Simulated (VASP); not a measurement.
Na5Bi2 (a cell with a defect), 7 atoms in the cell. The cell holds a defect, 7 atoms: a = 5.460 Å, b = 5.460 Å, c = 9.676 Å, α = 90.00°, β = 90.00°, γ = 120.00°. 

| Item | Value |
| --- | --- |
| Program | VASP 6.6.1 |
| Task | single point |
| Functional | PBE |
| Potentials or basis | VASP PAW PBE potentials, release 64 (Bi_d, Na_pv) |
| Cutoff | 520 eV |
| k mesh | 3 × 3 × 2 |
| Occupations | methfessel-paxton, width 0.15 eV |
| Spin | no spin polarisation |
| Dipole correction | no |
| Further INCAR settings | ALGO = Fast; EDIFF = 1e-06; NBANDS = 42 |

Potentials or basis: VASP PAW PBE potentials, release 64 (Bi_d, Na_pv).

The run is started by

```console
$ cat potpaw_PBE.64/Bi_d/POTCAR potpaw_PBE.64/Na_pv/POTCAR > POTCAR
$ mpirun -np 1 vasp_std > vasp.out
```

Hardware: 1 thread of Intel(R) Xeon(R) 6975P-C (Granite Rapids), on a shared host.

**Question.** How long does it take, and how much memory?

**Answer.** It took 56 s on 1 thread of Intel(R) Xeon(R) 6975P-C (Granite Rapids), with other jobs on the host, peak memory 0.38 GiB. Counts: scf iterations 15, k points 10.
